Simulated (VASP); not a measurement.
# Lattice of TePd, functional by functional, part 2 of 2

How much does the relaxed cell of TePd depend on the functional? The starting structure is a measured crystal structure from the Crystallography Open Database.

VASP 6.6.1.

Results so far: PBEsol 21.00 Å³ an atom; LDA 20.56 Å³ an atom; PBE 22.05 Å³ an atom.

**5. Relaxation with PBEsol + D3(BJ)**

Level of this step: PBEsol with D3(BJ); plane waves and PAW (Te, Pd) (VASP).

D3 with Becke-Johnson damping keeps a finite attraction at short range. This run starts from the cell of an earlier relaxation, which isn't shown; the restart sets up the plane waves anew.

INCAR

```
SYSTEM = TePd
PREC = Accurate
ENCUT = 450
EDIFF = 1E-06
NELM = 100
ISMEAR = 1
SIGMA = 0.15
LREAL = .FALSE.
ALGO = Normal
GGA = PS
IVDW = 12
NBANDS = 22
LORBIT = 11
LWAVE = .FALSE.
LCHARG = .FALSE.
KPAR = 4
IBRION = 2
NSW = 50
ISIF = 3
EDIFFG = -0.01
```

POSCAR

```
TePd
1.0
    4.1107762848      0.0000000000      0.0000000000
   -2.0553881424      3.5600366919      0.0000000000
    0.0000000000      0.0000000000      5.5403889963
Te Pd
2 2
Direct
    0.6666666667      0.3333333333      0.7500000000
    0.3333333333      0.6666666667      0.2500000000
    0.0000000000      0.0000000000      0.5000000000
    0.0000000000      0.0000000000      0.0000000000
```

KPOINTS

```
Automatic mesh
0
Gamma
10 10 6
0 0 0
```

The projector-augmented-wave data sets are Te and Pd (PBE family, release 64).

Run with:

```sh
mpirun -np 4 vasp_std
```

Output:

```text
[banner, memory and clock lines left out]
running    4 mpi-ranks, on    1 nodes
[...]
[... a notice as in an earlier step ...]

 LDA part: xc-table for (Slater+PW92), standard interpolation
 POSCAR, INCAR and KPOINTS ok, starting setup
[...]
entering main loop
       N       E                     dE             d eps       ncg     rms          rms(c)
DAV:   1     0.162598170037E+03    0.16260E+03   -0.12899E+04  2464   0.114E+03
DAV:   2    -0.138829303534E+02   -0.17648E+03   -0.16576E+03  2844   0.249E+02
DAV:   3    -0.206946172259E+02   -0.68117E+01   -0.66717E+01  2944   0.490E+01
DAV:   4    -0.207925598531E+02   -0.97943E-01   -0.97891E-01  2858   0.631E+00
[...]
DAV:  13    -0.204648943437E+02    0.36505E-05   -0.48205E-06  2806   0.160E-02    0.159E-02
DAV:  14    -0.204648929129E+02    0.14308E-05   -0.22482E-06  1826   0.144E-02    0.588E-03
DAV:  15    -0.204648926985E+02    0.21439E-06   -0.81932E-07  1358   0.650E-03
   1 F= -.22718391E+02 E0= -.22717306E+02  d E =-.227184E+02
[...]
reached required accuracy - stopping structural energy minimisation
```

The job ended after 35 s (4 MPI ranks of AMD EPYC 7R43, shared host; peak memory 0.8 GiB; 2.2 min of CPU time).

From OUTCAR (step 5):

```text
 Edisp (eV)   -2.25350

  Total       0.03657     0.03657     0.03112     0.00000     0.00000     0.00000
  in kB       0.72271     0.72271     0.61502     0.00000     0.00000     0.00000
  external pressure =        0.69 kB  Pullay stress =        0.00 kB

 POSITION                                       TOTAL-FORCE (eV/Angst)
 -----------------------------------------------------------------------------------
      2.05539      1.18668      4.15529        -0.000000      0.000000      0.000000
     -0.00000      2.37336      1.38510         0.000000      0.000000      0.000000
      0.00000      0.00000      2.77019        -0.000000      0.000000      0.000000
      0.00000      0.00000      0.00000        -0.000000      0.000000      0.000000
 -----------------------------------------------------------------------------------
    total drift:                               -0.000000      0.000000      0.000000

  FREE ENERGIE OF THE ION-ELECTRON SYSTEM (eV)
  ---------------------------------------------------
  free  energy   TOTEN  =       -22.7183913403 eV

  energy  without entropy=      -22.7151365349  energy(sigma->0) =      -22.71730641

[... 2 parts as in an earlier step ...]

[... 2 further parts left out ...]
[key lines of the parts left out:]
E-fermi :   9.7553
```

With PBEsol + D3(BJ) the relaxed cell holds 20.270 Å³ an atom, -4.25 % against the measured cell, with a = 4.111 Å and c = 5.540 Å. That is -3.49 % from PBEsol.

**6. Relaxation with r2SCAN**

r2SCAN adds the kinetic-energy density, costs more than a GGA and is run with LASPH.

INCAR, as its differences from that of step 5:

```diff
@@ -9,4 +9,4 @@
 ALGO = Normal
-GGA = PS
-IVDW = 12
+METAGGA = R2SCAN
+LASPH = .TRUE.
 NBANDS = 22
```

POSCAR

```
TePd
1.0
    4.1521000000      0.0000000000      0.0000000000
   -2.0760500000      3.5958240791      0.0000000000
    0.0000000000      0.0000000000      5.6719000000
Te Pd
2 2
Direct
    0.6666666667      0.3333333333      0.7500000000
    0.3333333333      0.6666666667      0.2500000000
    0.0000000000      0.0000000000      0.5000000000
    0.0000000000      0.0000000000      0.0000000000
```

KPOINTS is that of step 5.

Run with:

```sh
mpirun -np 4 vasp_std
```

Output:

```text
[banner, memory and clock lines left out]
running    4 mpi-ranks, on    1 nodes
[...]
[... a notice as in an earlier step ...]

 LDA part: xc-table for (None), standard interpolation
 POSCAR, INCAR and KPOINTS ok, starting setup
[...]
entering main loop
       N       E                     dE             d eps       ncg     rms          rms(c)
DAV:   1     0.774858147173E+02    0.77486E+02   -0.13218E+04  2464   0.118E+03
DAV:   2    -0.991689442761E+02   -0.17665E+03   -0.16556E+03  2794   0.251E+02
DAV:   3    -0.105814217348E+03   -0.66453E+01   -0.65116E+01  2934   0.489E+01
DAV:   4    -0.105909758421E+03   -0.95541E-01   -0.95510E-01  2900   0.632E+00
[...]
DAV:  12    -0.981439936926E+02    0.12215E-03   -0.42914E-04  2608   0.224E-01    0.191E-02
DAV:  13    -0.981439969645E+02   -0.32718E-05   -0.29932E-05  2722   0.462E-02    0.277E-02
DAV:  14    -0.981439974705E+02   -0.50600E-06   -0.84546E-07  1676   0.609E-03
   1 F= -.98143997E+02 E0= -.98142792E+02  d E =-.981440E+02
[... from here on, the cycles between the ionic steps are left out ...]
   2 F= -.98138980E+02 E0= -.98137896E+02  d E =0.501725E-02
   3 F= -.98164518E+02 E0= -.98163318E+02  d E =-.205208E-01
   4 F= -.98164507E+02 E0= -.98163308E+02  d E =-.205094E-01
   5 F= -.98164639E+02 E0= -.98163435E+02  d E =-.131617E-03
   6 F= -.98164693E+02 E0= -.98163487E+02  d E =-.186554E-03
[...]
reached required accuracy - stopping structural energy minimisation
```

The job ended after 10 min (4 MPI ranks; peak memory 0.86 GiB; 38 min of CPU time).

From OUTCAR (step 6):

```text
  Total       -0.0368277     -0.0368277     -0.0376513     -0.0000000      0.0000000     -0.0000000
  in kB       -0.6780977     -0.6780977     -0.6932640     -0.0000000      0.0000000     -0.0000000
  external PRESSURE =      -0.6831531 kB  Pullay stress =       0.0000000 kB

 POSITION                                       TOTAL-FORCE (eV/Angst)
 -----------------------------------------------------------------------------------
      2.09188      1.20774      4.30518        -0.000000      0.000000      0.000000
     -0.00000      2.41549      1.43506         0.000000     -0.000000      0.000000
     -2.09188      3.62323      2.87012        -0.000000      0.000000      0.000000
     -2.09188      3.62323      0.00000        -0.000000      0.000000      0.000000
 -----------------------------------------------------------------------------------
    total drift:                               -0.000000      0.000000     -0.000000

  FREE ENERGIE OF THE ION-ELECTRON SYSTEM (eV)
  ---------------------------------------------------
  free  energy   TOTEN  =       -98.1646934737 eV

  energy  without entropy=      -98.1610741212  energy(sigma->0) =      -98.16348702

[... 2 parts as in an earlier step ...]

[... 2 further parts left out ...]
[key lines of the parts left out:]
E-fermi :   8.6875
```

With r2SCAN the relaxed cell holds 21.754 Å³ an atom, +2.75 % against the measured cell, with a = 4.184 Å and c = 5.740 Å. That is +3.57 % from PBEsol.

**7. Relaxation with r2SCAN + rVV10**

rVV10 adds a nonlocal correlation energy for dispersion.

INCAR, as its differences from that of step 6:

```diff
@@ -10,2 +10,6 @@
 METAGGA = R2SCAN
+LUSE_VDW = .TRUE.
+IVDW_NL = 2
+BPARAM = 11.95
+CPARAM = 0.0093
 LASPH = .TRUE.
```

POSCAR is that of step 6.

KPOINTS is that of step 6.

Run with:

```sh
mpirun -np 4 vasp_std
```

Output:

```text
[banner, memory and clock lines left out]
running    4 mpi-ranks, on    1 nodes
[...]
|                                                                             |
|               ----> ADVICE to this user running VASP <----                  |
|                                                                             |
|     You have switched on vdW-DFT.                                           |
|     This routine was written and supplied by Jiri Klimes. We recommend      |
|     that you carefully read and cite the following publications:            |
|       J. Klimes, D.R. Bowler, A. Michelides                                 |
|          J. Phys.: Cond Matt. 22 022201 (2010)                              |
|       J. Klimes, D.R. Bowler, A. Michelides                                 |
|          Phys. Rev. B. 83, 195131 (2011)                                    |
|     and references therein.                                                 |
|                                                                             |

[...]
Total rVV10 correction in eV:      0.8535966    46.6563830
Total rVV10 correction in eV:      0.8535966    46.6563830
Total rVV10 correction in eV:      0.8535966    46.6563830
Total rVV10 correction in eV:      0.8535966    46.6563830
DAV:  14    -0.972892918929E+02   -0.40158E-06   -0.74055E-07  1604   0.567E-03
Total rVV10 correction in eV:      0.8536148    46.6563830
Total rVV10 correction in eV:      0.8536148    46.6563830
Total rVV10 correction in eV:      0.8536148    46.6563830
Total rVV10 correction in eV:      0.8536148    46.6563830
Total rVV10 correction in eV:      0.8536216    46.6563830
Total rVV10 correction in eV:      0.8536216    46.6563830
Total rVV10 correction in eV:      0.8536216    46.6563830
Total rVV10 correction in eV:      0.8536216    46.6563830
   1 F= -.97289292E+02 E0= -.97288081E+02  d E =-.972893E+02
[... from here on, the cycles between the ionic steps are left out ...]
   2 F= -.97286311E+02 E0= -.97285122E+02  d E =0.298088E-02
   3 F= -.97296849E+02 E0= -.97295627E+02  d E =-.755724E-02
   4 F= -.97296846E+02 E0= -.97295623E+02  d E =-.755371E-02
   5 F= -.97296891E+02 E0= -.97295664E+02  d E =-.449579E-04
   6 F= -.97296910E+02 E0= -.97295678E+02  d E =-.640287E-04
[...]
reached required accuracy - stopping structural energy minimisation
```

It took 13 min on 4 MPI ranks; peak memory 1.4 GiB; 50 min of CPU time.

Parts of OUTCAR (step 7):

```text
  Total        0.0239159      0.0239159      0.0166903      0.0000000     -0.0000000      0.0000000
  in kB        0.4454846      0.4454846      0.3108918      0.0000000     -0.0000000      0.0000000
  external PRESSURE =       0.4006203 kB  Pullay stress =       0.0000000 kB

 POSITION                                       TOTAL-FORCE (eV/Angst)
 -----------------------------------------------------------------------------------
      2.08505      1.20380      4.28356         0.000000     -0.000000      0.000000
     -0.00000      2.40760      1.42785        -0.000000      0.000000      0.000000
      0.00000     -0.00000      2.85571         0.000000      0.000000      0.000000
      0.00000      0.00000     -0.00000         0.000000     -0.000000      0.000000
 -----------------------------------------------------------------------------------
    total drift:                               -0.000000      0.000000     -0.000000

  FREE ENERGIE OF THE ION-ELECTRON SYSTEM (eV)
  ---------------------------------------------------
  free  energy   TOTEN  =       -97.2969096281 eV

  energy  without entropy=      -97.2932154675  energy(sigma->0) =      -97.29567824

[... 2 parts as in an earlier step ...]

[... 2 further parts left out ...]
[key lines of the parts left out:]
E-fermi :   8.8617
```

The log as kept lacks single lines of electronic cycles.

With r2SCAN + rVV10 the relaxed cell holds 21.503 Å³ an atom, +1.57 % against the measured cell, with a = 4.170 Å and c = 5.711 Å. That is +2.38 % from PBEsol.

**8. Relaxation with optB86b-vdW**

optB86b-vdW pairs nonlocal correlation with a less repulsive exchange of B86b form.

INCAR, as its differences from that of step 7:

```diff
@@ -9,7 +9,7 @@
 ALGO = Normal
-METAGGA = R2SCAN
+GGA = MK
+AGGAC = 0
 LUSE_VDW = .TRUE.
-IVDW_NL = 2
-BPARAM = 11.95
-CPARAM = 0.0093
+PARAM1 = 0.1234
+PARAM2 = 1
 LASPH = .TRUE.
```

POSCAR is that of step 7.

KPOINTS is that of step 7.

Run with:

```sh
mpirun -np 4 vasp_std
```

Output:

```text
[banner, memory and clock lines left out]
running    4 mpi-ranks, on    1 nodes
[...]
[... a notice as in an earlier step ...]

 [... a notice as in an earlier step ...]

 LDA part: xc-table for (Slater+PW92), standard interpolation
 POSCAR, INCAR and KPOINTS ok, starting setup
[...]
entering main loop
       N       E                     dE             d eps       ncg     rms          rms(c)
DAV:   1     0.168182346950E+03    0.16818E+03   -0.12839E+04  2472   0.114E+03
DAV:   2    -0.248729737224E+01   -0.17067E+03   -0.16010E+03  2794   0.243E+02
DAV:   3    -0.897098564850E+01   -0.64837E+01   -0.63554E+01  2922   0.475E+01
DAV:   4    -0.906682335623E+01   -0.95838E-01   -0.95808E-01  2958   0.623E+00
[...]
DAV:  13    -0.885811866904E+01    0.65769E-05   -0.65232E-06  2806   0.179E-02    0.459E-02
DAV:  14    -0.885811386773E+01    0.48013E-05   -0.74037E-06  2662   0.254E-02    0.197E-02
DAV:  15    -0.885811329322E+01    0.57451E-06   -0.21156E-06  1382   0.108E-02
   1 F= -.88581133E+01 E0= -.88569888E+01  d E =-.885811E+01
[... from here on, the cycles between the ionic steps are left out ...]
   2 F= -.88547788E+01 E0= -.88539718E+01  d E =0.333454E-02
   3 F= -.88722651E+01 E0= -.88712735E+01  d E =-.141518E-01
   4 F= -.88722585E+01 E0= -.88712641E+01  d E =-.141452E-01
   5 F= -.88724623E+01 E0= -.88714844E+01  d E =-.203760E-03
   6 F= -.88725474E+01 E0= -.88715930E+01  d E =-.288951E-03
[...]
reached required accuracy - stopping structural energy minimisation
```

Run time: 6.3 min. Hardware: 4 MPI ranks; peak memory 1.6 GiB.

OUTCAR, selected parts (step 8):

```text
  Total        0.0320868      0.0320868      0.0353525      0.0000000      0.0000000      0.0000000
  in kB        0.5944498      0.5944498      0.6549518      0.0000000      0.0000000      0.0000000
  external PRESSURE =       0.6146171 kB  Pullay stress =       0.0000000 kB

 POSITION                                       TOTAL-FORCE (eV/Angst)
 -----------------------------------------------------------------------------------
      2.09520      1.20966      4.26523        -0.000000     -0.000000      0.000000
     -0.00000      2.41933      1.42174         0.000000      0.000000      0.000000
     -0.00000      0.00000      2.84349         0.000000     -0.000000      0.000000
      0.00000      0.00000      0.00000         0.000000      0.000000      0.000000
 -----------------------------------------------------------------------------------
    total drift:                               -0.000000      0.000000     -0.000000

  FREE ENERGIE OF THE ION-ELECTRON SYSTEM (eV)
  ---------------------------------------------------
  free  energy   TOTEN  =        -8.8725474498 eV

  energy  without entropy=       -8.8696840443  energy(sigma->0) =       -8.87159298

[... 2 parts as in an earlier step ...]

[... 2 further parts left out ...]
[key lines of the parts left out:]
E-fermi :   8.7681
```

With optB86b-vdW the relaxed cell holds 21.620 Å³ an atom, +2.12 % against the measured cell, with a = 4.190 Å and c = 5.687 Å. That is +2.93 % from PBEsol.

**9. Relaxation with TPSS**

TPSS is an older meta-GGA.

INCAR, as its differences from that of step 8:

```diff
@@ -9,7 +9,3 @@
 ALGO = Normal
-GGA = MK
-AGGAC = 0
-LUSE_VDW = .TRUE.
-PARAM1 = 0.1234
-PARAM2 = 1
+METAGGA = TPSS
 LASPH = .TRUE.
```

POSCAR is that of step 8.

KPOINTS is that of step 8.

Run with:

```sh
mpirun -np 4 vasp_std
```

Output:

```text
[... set-up lines as in an earlier step ...]
 entering main loop
       N       E                     dE             d eps       ncg     rms          rms(c)
DAV:   1     0.134369383410E+03    0.13437E+03   -0.13318E+04  2472   0.120E+03
DAV:   2    -0.420736619260E+02   -0.17644E+03   -0.16441E+03  2794   0.267E+02
DAV:   3    -0.495201273233E+02   -0.74465E+01   -0.72140E+01  3054   0.573E+01
DAV:   4    -0.496617713634E+02   -0.14164E+00   -0.14149E+00  2832   0.900E+00
[...]
DAV:  11    -0.507704213070E+02   -0.37264E-04   -0.27685E-04  2878   0.900E-02    0.436E-02
DAV:  12    -0.507704187315E+02    0.25755E-05   -0.20757E-05  2736   0.294E-02    0.226E-02
DAV:  13    -0.507704178669E+02    0.86470E-06   -0.22402E-06  2388   0.141E-02
   1 F= -.50770418E+02 E0= -.50769297E+02  d E =-.507704E+02
[...]
2 F= -.50768420E+02 E0= -.50767582E+02  d E =0.199739E-02
[...]
3 F= -.50785251E+02 E0= -.50784247E+02  d E =-.148334E-01
[...]
4 F= -.50785759E+02 E0= -.50784772E+02  d E =-.507431E-03
[...]
5 F= -.50785953E+02 E0= -.50784993E+02  d E =-.702081E-03
[...]
reached required accuracy - stopping structural energy minimisation
```

Run time: 6.9 min. Hardware: 4 MPI ranks; peak memory 0.88 GiB.

OUTCAR, selected parts (step 9):

```text
  Total        0.0113867      0.0113867      0.0222020     -0.0000000      0.0000000      0.0000000
  in kB        0.2107732      0.2107732      0.4109684     -0.0000000      0.0000000      0.0000000
  external PRESSURE =       0.2775049 kB  Pullay stress =       0.0000000 kB

 POSITION                                       TOTAL-FORCE (eV/Angst)
 -----------------------------------------------------------------------------------
      2.09823      1.21141      4.25657        -0.000000      0.000000      0.000000
     -0.00000      2.42282      1.41886        -0.000000     -0.000000      0.000000
      0.00000      0.00000      2.83771         0.000000      0.000000      0.000000
      0.00000     -0.00000      0.00000         0.000000      0.000000      0.000000
 -----------------------------------------------------------------------------------
    total drift:                               -0.000000      0.000000     -0.000000

  FREE ENERGIE OF THE ION-ELECTRON SYSTEM (eV)
  ---------------------------------------------------
  free  energy   TOTEN  =       -50.7859533041 eV

  energy  without entropy=      -50.7830712758  energy(sigma->0) =      -50.78499263

[... 2 parts as in an earlier step ...]

[... 2 further parts left out ...]
[key lines of the parts left out:]
E-fermi :   8.8213
```

With TPSS the relaxed cell holds 21.639 Å³ an atom, +2.21 % against the measured cell, with a = 4.196 Å and c = 5.675 Å. That is +3.02 % from PBEsol.

**10. The runs compared**

```
          level  volume (Å³/atom)  against the measured cell (%)   a (Å)   c (Å)  pressure left (GPa)  core minutes
         PBEsol            21.004                          -0.79  4.1595  5.6071                 0.01          7.47
            LDA            20.563                          -2.87  4.1315  5.5641                -0.01          8.21
            PBE            22.048                           4.14  4.2147  5.7327                -0.07          12.7
PBEsol + D3(BJ)             20.27                          -4.25  4.1108  5.5404                 0.07          12.5
         r2SCAN            21.754                           2.75  4.1838  5.7402                -0.07          40.4
 r2SCAN + rVV10            21.503                           1.57  4.1701  5.7114                 0.04          51.4
    optB86b-vdW             21.62                           2.12  4.1904   5.687                 0.06          25.0
           TPSS            21.639                           2.21  4.1965  5.6754                 0.03          27.7
```

Core minutes are wall time times ranks, summed over the relaxations behind a row (those for a bulk modulus apart), on shared hosts.

**11. Results**

```yaml
volume_pbesol: 21.00 Å³/atom
volume_lda: 20.56 Å³/atom
volume_pbe: 22.05 Å³/atom
volume_pbesol_d3_bj: 20.27 Å³/atom
volume_r2scan: 21.75 Å³/atom
volume_r2scan_rvv10: 21.50 Å³/atom
volume_optb86b_vdw: 21.62 Å³/atom
volume_tpss: 21.64 Å³/atom
```

In words: Across 8 levels the volume of TePd spans 8.8 %, from 20.27 Å³ an atom (PBEsol + D3(BJ)) to 22.05 Å³ (PBE). Against the measured volume of the starting structure, PBEsol comes nearest (-0.8 %) and PBEsol + D3(BJ) lies farthest (-4.3 %). The measured cell holds zero-point expansion and, unless it was taken cold, thermal expansion, which the runs lack, so small differences decide nothing. Adding D3(BJ) to PBEsol changes the volume by -3.5 %. Adding rVV10 to r2SCAN changes the volume by -1.2 %. LASPH is on in some of these runs and off in others, which adds a little to the differences. All runs keep the symmetry of the start, so they can't find a distortion of lower symmetry. Further runs on this material are not shown.

[Lines on the potential files, build, host, timing and source positions are cut from VASP's logs without a mark.]

[Logs are printed without paths, hosts, clocks, repeated set-up lines and the standing remarks that a program may print on its own settings, such as how far it seeks lower states.]

[Hosts, paths, dates, database ids (printed as entryN), source tags and the programs' standing remarks are cut or masked in the printed files.]
